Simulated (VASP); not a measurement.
# TaRu (P4/mmm) in VASP: single point with PBEsol

Aim: the single point of TaRu with PBEsol.

All numbers are computed with VASP 6.6.1; they aren't measurements. Logs are shortened: lines on timing, memory, paths and dates and some standing lists are left out, and cuts for length are marked.

## (1) The cell of the first run

The structure is tetragonal, space group P4/mmm (No. 123). The conventional cell has a = 3.053 Å, b = 3.053 Å, c = 3.389 Å, α = 90.00°, β = 90.00°, γ = 90.00°. Within 3.6 Å of Ta (site symmetry 4/mmm) lie 8 Ru at 2.74 Å and 6 Ta at 3.05 to 3.39 Å. Ru (site symmetry 4/mmm) has 8 Ta at 2.74 Å and 6 Ru at 3.05 to 3.39 Å within 3.6 Å.

## (2) Single point, PBEsol

INCAR

```
SYSTEM = TaRu
  ALGO = Normal
  EDIFF = 1E-7
  ENCUT = 520
  GGA = PS
  ISIF = 2
  ISMEAR = 1
  LASPH = .TRUE.
  LCHARG = .TRUE.
  LELF = .TRUE.
  LREAL = .FALSE.
  LVHAR = .TRUE.
  LWAVE = .FALSE.
  NBANDS = 20
  NELM = 80
  PREC = Accurate
  SIGMA = 0.15
```

KPOINTS

```
k-points
0
G
  9 9 9
  0 0 0
```

POSCAR

```
TaRu
1.0
    3.0530000000      0.0000000000      0.0000000000
    0.0000000000      3.0530000000      0.0000000000
    0.0000000000      0.0000000000      3.3890000000
Ta Ru
1 1
Direct
    0.5000000000      0.5000000000      0.5000000000
    0.0000000000      0.0000000000      0.0000000000
```

Potentials or basis: VASP PAW PBE potentials, release 64 (Ta_pv, Ru_pv).

Run with:

```bash
$ cat potpaw_PBE.64/Ta_pv/POTCAR potpaw_PBE.64/Ru_pv/POTCAR > POTCAR
$ mpirun -np 1 vasp_std > vasp.out
```

OUTCAR:

```text
SYSTEM = TaRu
   EDIFF = 1E-7
   ENCUT = 520
   GGA = PS
   ISIF = 2
   ISMEAR = 1
   LASPH = .TRUE.
   LREAL = .FALSE.
   NELM = 80
   PREC = Accurate

 ion  position               nearest neighbor table
   1  0.500  0.500  0.500-   2 2.74   2 2.74   2 2.74   2 2.74   2 2.74   2 2.74   2 2.74   2 2.74

   2  0.000  0.000  0.000-   1 2.74   1 2.74   1 2.74   1 2.74   1 2.74   1 2.74   1 2.74   1 2.74

  LATTYP: Found a simple tetragonal cell.
 ALAT       =     3.0530000000
 C/A-ratio  =     1.1100556829

  Lattice vectors:

 A1 = (   3.0530000000,   0.0000000000,   0.0000000000)
 A2 = (   0.0000000000,   3.0530000000,   0.0000000000)
 A3 = (   0.0000000000,   0.0000000000,   3.3890000000)

Analysis of symmetry for initial positions (statically):
=====================================================================
 Subroutine PRICEL returns:
 Original cell was already a primitive cell.

 Routine SETGRP: Setting up the symmetry group for a
 simple tetragonal supercell.

 Subroutine GETGRP returns: Found 16 space group operations
 (whereof 16 operations were pure point group operations)
 out of a pool of 16 trial point group operations.

The static configuration has the point symmetry D_4h.

Analysis of symmetry for dynamics (positions and initial velocities):
=====================================================================
 Subroutine PRICEL returns:
 Original cell was already a primitive cell.

 Routine SETGRP: Setting up the symmetry group for a
 simple tetragonal supercell.

 Subroutine GETGRP returns: Found 16 space group operations
 (whereof 16 operations were pure point group operations)
 out of a pool of 16 trial point group operations.

The dynamic configuration has the point symmetry D_4h.

 Subroutine INISYM returns: Found 16 space group operations
 (whereof 16 operations are pure point group operations),
 and found     1 'primitive' translations

----------------------------------------------------------------------------------------

                                     Primitive cell

  volume of cell :      31.5882

  direct lattice vectors                    reciprocal lattice vectors
     3.053000000  0.000000000  0.000000000     0.327546675  0.000000000  0.000000000
     0.000000000  3.053000000  0.000000000     0.000000000  0.327546675  0.000000000
     0.000000000  0.000000000  3.389000000     0.000000000  0.000000000  0.295072293

  length of vectors
[... 80 lines left out ...]
   ENCUT  =  520.0 eV  38.22 Ry    6.18 a.u.   5.68  5.68  6.30*2*pi/ulx,y,z
   NELM   =     80;   NELMIN=  2; NELMDL= -5     # of ELM steps
   EDIFF  = 0.1E-06   stopping-criterion for ELM
   LREAL  =      F    real-space projection
   EDIFFG = 0.1E-05   stopping-criterion for IOM
   NSW    =      0    number of steps for IOM
   IBRION =     -1    ionic relax: 0-MD 1-quasi-New 2-CG
   NFREE  =      0    steps in history (QN), initial steepest desc. (CG)
   ISIF   =      2    stress and relaxation
   ISYM   =      2    0-nonsym 1-usesym 2-fastsym
   POTIM  = 0.5000    time-step for ionic-motion
   TEBEG  =    0.0;   TEEND  =   0.0 temperature during run
   PSTRESS=    0.0 pullay stress
   NELECT =      25.0000    total number of electrons
   NUPDOWN=      -1.0000    fix difference up-down
   EMIN   =  10.00;   EMAX   =-10.00  energy-range for DOS
   EFERMI =   0.00;   METHOD = LEGACY
   ISMEAR =     1;   SIGMA  =   0.15  broadening in eV -4-tet -1-fermi 0-gaus
   EFERMI_NEDOS =   21; number of points for ismear=-14 and -15
   IALGO  =     38    algorithm
   IMIX   =      4    mixing-type and parameters
     AMIX     =   0.40;   BMIX     =  1.00
     AMIX_MAG =   1.60;   BMIX_MAG =  1.00
  volume/ion in A,a.u.               =      15.79       106.58
  Fermi-wavevector in a.u.,A,eV,Ry     =   1.514304  2.861620 31.199751  2.293117
  Thomas-Fermi vector in A             =   2.623980
   LORBIT       =      0    0 simple, 1 ext, 2 COOP (PROOUT), +10 PAW based schemes
   GGA     = PS    functional components
   LHFCALC =     F    Hartree Fock is set to
   AEXX    =    0.0000 exact exchange contribution
   IVDW    =     0    specifies the selected vdW correction
   LEPSILON=     F    determine dielectric tensor
   LRPA    =     F    only Hartree local field effects (RPA)
 non-spin polarized calculation
 Methfessel and Paxton  Order N= 1 SIGMA  =   0.15
  energy-cutoff  :      520.00
  volume of cell :       31.59
 maximum number of plane-waves:       864
 NGX is ok and might be reduce to    24
   NGX = 11   NGY = 11   NGZ = 13

 number of electron      25.0000007 magnetization

 Free energy of the ion-electron system (eV)
  ---------------------------------------------------
  ext. energy  EPLUGINS =         0.00000000
  ---------------------------------------------------
  free energy    TOTEN  =       -23.29810782 eV

  energy without entropy =      -23.29846092  energy(sigma->0) =      -23.29822552

 E-fermi :   9.2380     XC(G=0): -13.4030

 val. band max:        9.2082469526   @ k =   0.3333   0.0000   0.1111
 cond. band min:       9.2580472430   @ k =   0.3333   0.1111   0.3333
 fundamental gap:      0.0498002905
 Fermi energy:         9.2379511242

 k-point     1 :       0.0000    0.0000    0.0000
  band No.  band energies     occupation
      1     -33.7075      2.00000
      2     -33.6626      2.00000
      3     -33.6626      2.00000
      4     -25.6133      2.00000
      5     -25.4830      2.00000
      6     -25.4830      2.00000
[... 541 lines left out ...]
     19      19.6938      0.00000
     20      21.8385      0.00000

 [... further k-points ...]

------------------------ aborting loop because EDIFF is reached ----------------------------------------

  FORCE on cell =-STRESS in cart. coord.  units (eV):
  Direction    XX          YY          ZZ          XY          YZ          ZX
  --------------------------------------------------------------------------------------
  -------------------------------------------------------------------------------------
  Total       -1.1635640     -1.1635640     -0.7362483      0.0000000      0.0000000     -0.0000000
  in kB      -59.0168050    -59.0168050    -37.3430434      0.0000000      0.0000000     -0.0000000
  external PRESSURE =     -51.7922178 kB  Pullay stress =       0.0000000 kB

 VOLUME and BASIS-vectors are now :
 -----------------------------------------------------------------------------
  energy-cutoff  :      520.00
  volume of cell :       31.59
      direct lattice vectors                 reciprocal lattice vectors
     3.053000000  0.000000000  0.000000000     0.327546675  0.000000000  0.000000000
     0.000000000  3.053000000  0.000000000     0.000000000  0.327546675  0.000000000
     0.000000000  0.000000000  3.389000000     0.000000000  0.000000000  0.295072293

 POSITION                                       TOTAL-FORCE (eV/Angst)
 -----------------------------------------------------------------------------------
      1.52650      1.52650      1.69450         0.000000      0.000000      0.000000
      0.00000      0.00000      0.00000         0.000000      0.000000      0.000000
 -----------------------------------------------------------------------------------
    total drift:                                0.000000      0.000000     -0.000000

  FREE ENERGIE OF THE ION-ELECTRON SYSTEM (eV)
  ---------------------------------------------------
  free  energy   TOTEN  =       -23.2981078203 eV

  energy  without entropy=      -23.2984609172  energy(sigma->0) =      -23.29822552
```

stdout:

```text
POSCAR found type information on POSCAR TaRu
 POSCAR found :  2 types and       2 ions
 scaLAPACK will be used
 -----------------------------------------------------------------------------
|                                                                             |
|                                                                             |
|     You enforced a specific xc type in the INCAR file but a different       |
|     I HOPE YOU KNOW WHAT YOU ARE DOING!                                     |
|                                                                             |
 -----------------------------------------------------------------------------

 LDA part: xc-table for (Slater+PW92), standard interpolation
 POSCAR, INCAR and KPOINTS ok, starting setup
 FFT: planning ... GRIDC
 FFT: planning ... GRID_SOFT
 FFT: planning ... GRID
 WAVECAR not read
 entering main loop
```

Run time: 30 s. Hardware: 1 thread of Intel Xeon Platinum 8259CL at 2.50GHz (Skylake/Cascade Lake), shared host; peak memory 0.17 GiB.

What came out:

```
Free energy : -23.2981 eV
Pressure    : -5.2 GPa
```

Stress tensor (GPa, compression positive):
```
-5.90  0.00  0.00
 0.00 -5.90  0.00
 0.00  0.00 -3.73
```

Caveat: the PAW data sets were made with another functional, which shifts forces and pressure a little; spin-orbit coupling is left out, which moves the levels of the heavy elements.
